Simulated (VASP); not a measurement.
# Ti3MnO8 (Cmmm) in VASP: single point with PBEsol+U

Aim: the single point of Ti3MnO8 with PBEsol+U.

All numbers are computed with VASP 6.6.1; they aren't measurements. Logs are shortened: lines on timing, memory, paths and dates and some standing lists are left out, and cuts for length are marked.

**1. The cell of the first run**

Symmetry: Cmmm, No. 65, orthorhombic system. The conventional cell has a = 6.494 Å, b = 6.494 Å, c = 5.915 Å, α = 90.00°, β = 90.00°, γ = 90.00°. Mn (site symmetry mmm) has 6 O at 1.92 to 1.95 Å within 2.5 Å. Within 2.6 Å of Ti (site symmetry mmm) lie 6 O at 1.95 to 1.99 Å. Ti (site symmetry mm2) has 6 O at 1.95 to 2.00 Å within 2.6 Å. O (site symmetry m2m) has 1 Mn at 1.95 Å and 2 Ti at 1.96 Å and 1 O at 2.59 Å within 2.6 Å. O (site symmetry m2m) has 3 Ti at 1.95 to 1.99 Å and 1 O at 2.51 Å within 2.6 Å. O (site symmetry m) has 1 Mn at 1.92 Å and 2 Ti at 1.95 to 2.00 Å and 1 O at 2.50 Å within 2.5 Å.

**2. Single point, PBEsol+U, collinear spin**

File INCAR:

```
ALGO     = Normal         # electronic algorithm
EDIFF    = 1E-6           # SCF threshold, eV
ENCUT    = 600            # plane-wave cutoff, eV
GGA      = PS             # functional
GGA_COMPAT= F            
ISIF     = 2              # what is computed and relaxed
ISMEAR   = 0              # smearing method
ISPIN    = 2              # spin polarisation
LASPH    = T              # aspherical terms in the spheres
LCHARG   = F              # write CHGCAR
LDAU     = T              # DFT+U
LDAUJ    = 0 0 0        
LDAUL    = 2 -1 -1        # shell
LDAUPRINT= 1            
LDAUTYPE = 2            
LDAUU    = 3.5 0 0        # U, eV
LMAXMIX  = 4              # l up to which the mixer works
LORBIT   = 11             # projections on sites
LREAL    = F              # projectors in reciprocal space
LWAVE    = F              # write WAVECAR
MAGMOM   = 1.04 0.01 0 0 -0.02 -0.02 -0.01 -0.01 -0.02 -0.02 -0.01 -0.01 # initial moments
NBANDS   = 64             # bands
NELM     = 200            # most SCF steps
PREC     = Accurate       # precision mode
SIGMA    = 0.05           # smearing width, eV
```

File KPOINTS:

```
k-points
0
Gamma
  4 4 3
```

File POSCAR:

```
Ti3MnO8
1.0
    4.5922000000      0.0000000000      0.0000000000
    0.0000000000      4.5922000000      0.0000000000
    0.0000000000      0.0000000000      5.9148000000
Mn Ti O
1 3 8
Direct
    0.0000000000      1.0000000000      0.0000000000
    0.0000000000      1.0000000000      0.5000000000
    0.5000000000      0.5000000000      0.2485049831
    0.5000000000      0.5000000000      0.7514950169
    0.3005135671      0.3005135671      0.0000000000
    0.3065321194      0.3065321194      0.5000000000
    0.1923079824      0.8076920176      0.2460539924
    0.1923079824      0.8076920176      0.7539460076
    0.6994864329      0.6994864329      0.0000000000
    0.6934678806      0.6934678806      0.5000000000
    0.8076920176      0.1923079824      0.2460539924
    0.8076920176      0.1923079824      0.7539460076
```

Potentials or basis: VASP PAW PBE potentials, release 64 (Mn_pv, Ti_sv, O).

The run is started by

```bash
$ cat potpaw_PBE.64/Mn_pv/POTCAR potpaw_PBE.64/Ti_sv/POTCAR potpaw_PBE.64/O/POTCAR > POTCAR
$ mpirun -np 1 vasp_std > vasp.out
```

OUTCAR:

```text
EDIFF = 1E-6
   ENCUT = 600
   GGA = PS
   ISIF = 2
   ISMEAR = 0
   ISPIN = 2
   LASPH = T
   LORBIT = 11
   LREAL = F
   NELM = 200
   PREC = Accurate

 ion  position               nearest neighbor table
   1  0.000  0.000  0.000-   7 1.92   8 1.92  11 1.92  12 1.92   5 1.95   9 1.95   2 2.96   2 2.96

   2  0.000  0.000  0.500-   7 1.95   8 1.95  11 1.95  12 1.95   6 1.99  10 1.99   1 2.96   1 2.96

   3  0.500  0.500  0.249-   6 1.95  10 1.95   9 1.96   5 1.96   7 2.00  11 2.00
   4  0.500  0.500  0.751-   6 1.95  10 1.95   9 1.96   5 1.96   8 2.00  12 2.00
   5  0.301  0.301  0.000-   1 1.95   3 1.96   4 1.96
   6  0.307  0.307  0.500-   3 1.95   4 1.95   2 1.99
   7  0.192  0.808  0.246-   1 1.92   2 1.95   3 2.00
   8  0.192  0.808  0.754-   1 1.92   2 1.95   4 2.00
   9  0.699  0.699  0.000-   1 1.95   3 1.96   4 1.96
  10  0.693  0.693  0.500-   3 1.95   4 1.95   2 1.99
  11  0.808  0.192  0.246-   1 1.92   2 1.95   3 2.00
  12  0.808  0.192  0.754-   1 1.92   2 1.95   4 2.00

  LATTYP: Found a simple tetragonal cell.
 ALAT       =     4.5922000000
 C/A-ratio  =     1.2880101041

  Lattice vectors:

 A1 = (   4.5922000000,   0.0000000000,   0.0000000000)
 A2 = (   0.0000000000,   4.5922000000,   0.0000000000)
 A3 = (   0.0000000000,   0.0000000000,   5.9148000000)

Analysis of symmetry for initial positions (statically):
=====================================================================
 Subroutine PRICEL returns:
 Original cell was already a primitive cell.

 Routine SETGRP: Setting up the symmetry group for a
 simple tetragonal supercell.

 Subroutine GETGRP returns: Found  8 space group operations
 (whereof  8 operations were pure point group operations)
 out of a pool of 16 trial point group operations.

The static configuration has the point symmetry D_2h.

Analysis of symmetry for dynamics (positions and initial velocities):
=====================================================================
 Subroutine PRICEL returns:
 Original cell was already a primitive cell.

 Routine SETGRP: Setting up the symmetry group for a
 simple tetragonal supercell.

 Subroutine GETGRP returns: Found  8 space group operations
 (whereof  8 operations were pure point group operations)
 out of a pool of 16 trial point group operations.

The dynamic configuration has the point symmetry D_2h.

Analysis of structural, dynamic, and magnetic symmetry:
=====================================================================
 Subroutine PRICEL returns:
 Original cell was already a primitive cell.

 Routine SETGRP: Setting up the symmetry group for a
 simple tetragonal supercell.

 Subroutine GETGRP returns: Found  8 space group operations
 (whereof  8 operations were pure point group operations)
 out of a pool of 16 trial point group operations.

The overall configuration has the point symmetry D_2h.

 Subroutine INISYM returns: Found  8 space group operations
 (whereof  8 operations are pure point group operations),
 and found     1 'primitive' translations

----------------------------------------------------------------------------------------

                                     Primitive cell

  volume of cell :     124.7331

  direct lattice vectors                    reciprocal lattice vectors
     4.592200000  0.000000000  0.000000000     0.217760550  0.000000000  0.000000000
     0.000000000  4.592200000  0.000000000     0.000000000  0.217760550  0.000000000
     0.000000000  0.000000000  5.914800000     0.000000000  0.000000000  0.169067424

[... 131 lines left out ...]
 maximum number of plane-waves:      4174
 NGX is ok and might be reduce to    40
   NGX = 19   NGY = 19   NGZ = 23

atom =   1  type =  1  l = 2

 onsite density matrix

spin component  1

  0.6226  0.0000  0.2140  0.0000  0.0000
  0.0000  0.7420  0.0000  0.2206  0.0000
  0.2140  0.0000  0.8291  0.0000  0.0000
  0.0000  0.2206  0.0000  0.7420  0.0000
  0.0000  0.0000  0.0000  0.0000  0.9590

spin component  2

  0.2317  0.0000 -0.0957  0.0000 -0.0000
  0.0000  0.2186  0.0000 -0.1137  0.0000
 -0.0957  0.0000  0.1456  0.0000 -0.0000
  0.0000 -0.1137  0.0000  0.2186  0.0000
 -0.0000  0.0000 -0.0000  0.0000  0.1055

 occupancies and eigenvectors

  o =  0.0837  v =  0.0000  0.0000  0.0000  0.0000  0.0000 -0.5430 -0.0000 -0.8397  0.0000 -0.0000      0.0000  0.0000  0.0000  0.0000  0.0000  0.0000  0.0000  0.0000  0.0000  0.0000
  o =  0.1049  v =  0.0000  0.0000  0.0000  0.0000  0.0000  0.0000 -0.7071  0.0000 -0.7071  0.0000      0.0000  0.0000  0.0000  0.0000  0.0000  0.0000  0.0000  0.0000  0.0000  0.0000
  o =  0.1055  v =  0.0000  0.0000  0.0000  0.0000  0.0000 -0.0000  0.0000 -0.0000  0.0000  1.0000      0.0000  0.0000  0.0000  0.0000  0.0000  0.0000  0.0000  0.0000  0.0000  0.0000
  o =  0.2935  v =  0.0000  0.0000  0.0000  0.0000  0.0000 -0.8397 -0.0000  0.5430  0.0000 -0.0000      0.0000  0.0000  0.0000  0.0000  0.0000  0.0000  0.0000  0.0000  0.0000  0.0000
  o =  0.3323  v =  0.0000  0.0000  0.0000  0.0000  0.0000  0.0000  0.7071  0.0000 -0.7071 -0.0000      0.0000  0.0000  0.0000  0.0000  0.0000  0.0000  0.0000  0.0000  0.0000  0.0000
  o =  0.4882  v = -0.8469  0.0000  0.5317  0.0000  0.0000  0.0000  0.0000  0.0000  0.0000  0.0000      0.0000  0.0000  0.0000  0.0000  0.0000  0.0000  0.0000  0.0000  0.0000  0.0000
  o =  0.5214  v =  0.0000  0.7071  0.0000 -0.7071  0.0000  0.0000  0.0000  0.0000  0.0000  0.0000      0.0000  0.0000  0.0000  0.0000  0.0000  0.0000  0.0000  0.0000  0.0000  0.0000
  o =  0.9590  v =  0.0000 -0.0000 -0.0000  0.0000  1.0000  0.0000  0.0000  0.0000  0.0000  0.0000      0.0000  0.0000  0.0000  0.0000  0.0000  0.0000  0.0000  0.0000  0.0000  0.0000
  o =  0.9626  v =  0.0000 -0.7071  0.0000 -0.7071 -0.0000  0.0000  0.0000  0.0000  0.0000  0.0000      0.0000  0.0000  0.0000  0.0000  0.0000  0.0000  0.0000  0.0000  0.0000  0.0000
  o =  0.9635  v = -0.5317  0.0000 -0.8469  0.0000 -0.0000  0.0000  0.0000  0.0000  0.0000  0.0000      0.0000  0.0000  0.0000  0.0000  0.0000  0.0000  0.0000  0.0000  0.0000  0.0000

 number of electron      96.9999987 magnetization       3.0000909

 Free energy of the ion-electron system (eV)
  ---------------------------------------------------
  ext. energy  EPLUGINS =         0.00000000
  ---------------------------------------------------
  free energy    TOTEN  =      -106.71114523 eV

  energy without entropy =     -106.71114523  energy(sigma->0) =     -106.71114523

 E-fermi :   4.7198     XC(G=0): -11.6928

 val. band max:        4.5181738212   @ k =   0.0000   0.0000   0.0000
 cond. band min:       4.9197947275   @ k =   0.0000   0.0000   0.0000
 fundamental gap:      0.4016209063
 Fermi energy:         4.7198420127

 spin component 1

 k-point     1 :       0.0000    0.0000    0.0000
  band No.  band energies     occupation
      1     -52.2649      1.00000
      2     -52.2294      1.00000
      3     -52.2222      1.00000
      4     -46.0772      1.00000
      5     -46.0461      1.00000
      6     -45.9918      1.00000
[... 871 lines left out ...]
     59       7.6843      0.00000
     60       7.8750      0.00000
 Fermi energy:         4.7198420127

 spin component 2

 k-point     1 :       0.0000    0.0000    0.0000
  band No.  band energies     occupation
      1     -52.2439      1.00000
      2     -52.2081      1.00000
      3     -52.2011      1.00000
      4     -42.8000      1.00000
      5     -42.7544      1.00000
      6     -42.6636      1.00000
[... 871 lines left out ...]
     59       7.9689      0.00000
     60       8.6604      0.00000
 [bands above 60 left out]

------------------------ aborting loop because EDIFF is reached ----------------------------------------

  FORCE on cell =-STRESS in cart. coord.  units (eV):
  Direction    XX          YY          ZZ          XY          YZ          ZX
  --------------------------------------------------------------------------------------
  -------------------------------------------------------------------------------------
  Total       -4.5156233     -4.5156233     -5.6903910     -0.6713403      0.0000000      0.0000000
  in kB      -58.0024896    -58.0024896    -73.0922007     -8.6232628      0.0000000      0.0000000
  external PRESSURE =     -63.0323933 kB  Pullay stress =       0.0000000 kB

 VOLUME and BASIS-vectors are now :
 -----------------------------------------------------------------------------
  energy-cutoff  :      600.00
  volume of cell :      124.73
      direct lattice vectors                 reciprocal lattice vectors
     4.592200000  0.000000000  0.000000000     0.217760550  0.000000000  0.000000000
     0.000000000  4.592200000  0.000000000     0.000000000  0.217760550  0.000000000
     0.000000000  0.000000000  5.914800000     0.000000000  0.000000000  0.169067424

 POSITION                                       TOTAL-FORCE (eV/Angst)
 -----------------------------------------------------------------------------------
      0.00000      0.00000      0.00000         0.000000      0.000000     -0.000000
      0.00000      0.00000      2.95740         0.000000      0.000000     -0.000000
      2.29610      2.29610      1.46986         0.000000      0.000000      0.011101
      2.29610      2.29610      4.44494         0.000000     -0.000000     -0.011101
      1.38002      1.38002      0.00000         0.002375      0.002375     -0.000000
      1.40766      1.40766      2.95740         0.006287      0.006287     -0.000000
      0.88312      3.70908      1.45536         0.026151     -0.026151      0.004848
      0.88312      3.70908      4.45944         0.026151     -0.026151     -0.004848
      3.21218      3.21218      0.00000        -0.002375     -0.002375     -0.000000
      3.18454      3.18454      2.95740        -0.006287     -0.006287     -0.000000
      3.70908      0.88312      1.45536        -0.026151      0.026151      0.004848
      3.70908      0.88312      4.45944        -0.026151      0.026151     -0.004848
 -----------------------------------------------------------------------------------
    total drift:                               -0.000000     -0.000000      0.000000

  FREE ENERGIE OF THE ION-ELECTRON SYSTEM (eV)
  ---------------------------------------------------
  free  energy   TOTEN  =      -106.7111452322 eV

  energy  without entropy=     -106.7111452322  energy(sigma->0) =     -106.71114523

 total charge

# of ion       s       p       d       tot
------------------------------------------
    1        0.333   6.428   4.784  11.545
    2        2.225   6.299   1.709  10.233
    3        2.221   6.296   1.718  10.235
    4        2.221   6.296   1.718  10.235
    5        1.561   3.455   0.000   5.016
    6        1.564   3.479   0.000   5.043
    7        1.561   3.460   0.000   5.021
    8        1.561   3.460   0.000   5.021
    9        1.561   3.455   0.000   5.016
   10        1.564   3.479   0.000   5.043
   11        1.561   3.460   0.000   5.021
   12        1.561   3.460   0.000   5.021
--------------------------------------------------
tot         19.492  53.027   9.930  82.448

 magnetization (x)

# of ion       s       p       d       tot
------------------------------------------
    1        0.014   0.027   2.972   3.014
    2        0.003   0.002   0.019   0.024
    3        0.001   0.000   0.022   0.022
    4        0.001   0.000   0.022   0.022
    5       -0.002  -0.030   0.000  -0.032
    6       -0.000  -0.006   0.000  -0.007
    7       -0.001  -0.016   0.000  -0.016
    8       -0.001  -0.016   0.000  -0.016
    9       -0.002  -0.030   0.000  -0.032
   10       -0.000  -0.006   0.000  -0.007
   11       -0.001  -0.016   0.000  -0.016
   12       -0.001  -0.016   0.000  -0.016
--------------------------------------------------
tot          0.013  -0.107   3.034   2.941
```

Wall time 12 min (1 thread of Intel Xeon 8259CL, shared host); peak memory 0.44 GiB.

Results:

```yaml
Free_energy: -106.7111 eV
Pressure: -6.3 GPa
Largest_force: 0.037 eV/Å
Band_gap_on_the_k_mesh: 0.40 eV, direct
Net_moment: 3.00 μB per cell
Site_moments: Mn +3.01; Ti +0.02; O -0.03, -0.01, -0.02 μB
Valence_electrons_inside_the_program's_atomic_spheres: Mn 11.54; Ti 10.23; O 5.02, 5.04
```

Forces on the atoms (eV/Å):
```
Mn   0.000  0.000  0.000
Ti   0.000  0.000  0.000
Ti   0.000  0.000  0.011
Ti   0.000  0.000 -0.011
O    0.002  0.002  0.000
O    0.006  0.006  0.000
O    0.026 -0.026  0.005
O    0.026 -0.026 -0.005
O   -0.002 -0.002  0.000
O   -0.006 -0.006  0.000
O   -0.026  0.026  0.005
O   -0.026  0.026 -0.005
```

Eigenvalues of the final occupation matrices:
```csv
site,spin,trace,eigenvalues
site 1 d,1,3.89,0.49 0.52 0.96 0.96 0.96
site 1 d,2,0.92,0.08 0.10 0.11 0.29 0.33
```

Caveat: the PAW data sets were made with another functional, which shifts forces and pressure a little; a cell with one magnetic atom can't hold antiferromagnetic order, which such compounds often take. A k mesh can miss the band edges.
